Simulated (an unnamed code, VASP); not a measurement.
Two plane-wave programs on TaRu

File INCAR:

```
SYSTEM = TaRu
ALGO = Fast
EDIFF = 1E-6
EDIFFG = -0.005
ENCUT = 600
IBRION = 2
ISIF = 3
ISMEAR = 0
LASPH = .TRUE.
LCHARG = .FALSE.
LREAL = .FALSE.
LWAVE = .FALSE.
NELM = 60
NSW = 70
PREC = Accurate
SIGMA = 0.1
```

KPOINTS

```
k-points
0
G
  14 14 14
  0 0 0
```

Contents of POSCAR:

```
TaRu
1.0
    3.1736664302      0.0000000000      0.0000000000
    0.0000000000      3.1736664302      0.0000000000
    0.0000000000      0.0000000000      3.1736664302
Ta Ru
1 1
Direct
    0.5000000000      0.5000000000      0.5000000000
    0.0000000000      0.0000000000      0.0000000000
```

Input for the unnamed code:

```yaml
crystal:
  lattice:
    - [3.1736664302, 0.0, 0.0]
    - [0.0, 3.1736664302, 0.0]
    - [0.0, 0.0, 3.1736664302]
  atoms:
    - { symbol: Ta, position: [0.5, 0.5, 0.5] }
    - { symbol: Ru, position: [0.0, 0.0, 0.0] }
basis:
  ecutwfc: 420
kpoints:
  mp_grid: { grid: [14, 14, 14] }
hamiltonian:
  xc: lda
scf:
  occupations: { method: gaussian, width: 0.1 }
output:
  forces: true
  stress: true
  eigenvalues: true
relax:
  adjacent_minimum: "off"
  f_tol: 0.005
  max_steps: 50
  cell: { stress_tol: 0.05 }
```

Alike in both runs: task relaxation of cell and atoms; functional LDA; k mesh 14 × 14 × 14; occupations gaussian, width 0.1 eV; no spin polarisation.

```csv
,VASP,unnamed code
version,VASP 6.6.1,unnamed code
potentials or method,"VASP PAW LDA potentials, release 64 (Ta_pv, Ru_pv)","scalar-relativistic, plane waves, PAW"
plane-wave cutoff (eV),600,420
valence electrons in the cell,25,29
```

|  | VASP | unnamed code | unnamed code less VASP |
| --- | --- | --- | --- |
| gap on the k mesh at the Fermi level, each at its own relaxed structure (eV) | none | none | - |
| relaxed volume (Å³/atom) | 15.22 | 15.16 | -0.055 |
| relaxed cell length with the largest relative difference (Å) | 3.122 | 3.118 | -0.0038 |
| energy change over the relaxation (meV/atom) | -32 | -36 | -4.6 |

A gap of «none» marks a metal or a gap that the smearing closes. The two sets of potentials don't hold the same shells in valence.

Spin-orbit coupling is left out, which matters for the levels of Ta. LDA usually gives volumes a few per cent too small. Zero-point motion and thermal expansion aren't in these numbers.

Time and hardware:

|  | unnamed code | VASP |
| --- | --- | --- |
| wall time | 23 s | not given |
| run on | 1 thread | 1 core |
| processor | not recorded | Intel Xeon Platinum 8488C (Sapphire Rapids) |
| launch command | `dft run input.yaml --threads 1 --pin off --max-ram 2560MiB --backend cpu --events-out ev --progress --plain --runs-dir out` | `mpirun -np 1 vasp_std > vasp.out` |

Each run was timed once on a shared host, so it is rough. The unnamed code's time covers its whole relaxation, of 6 steps. The unnamed code was a development build. These times show the scale of the cost.
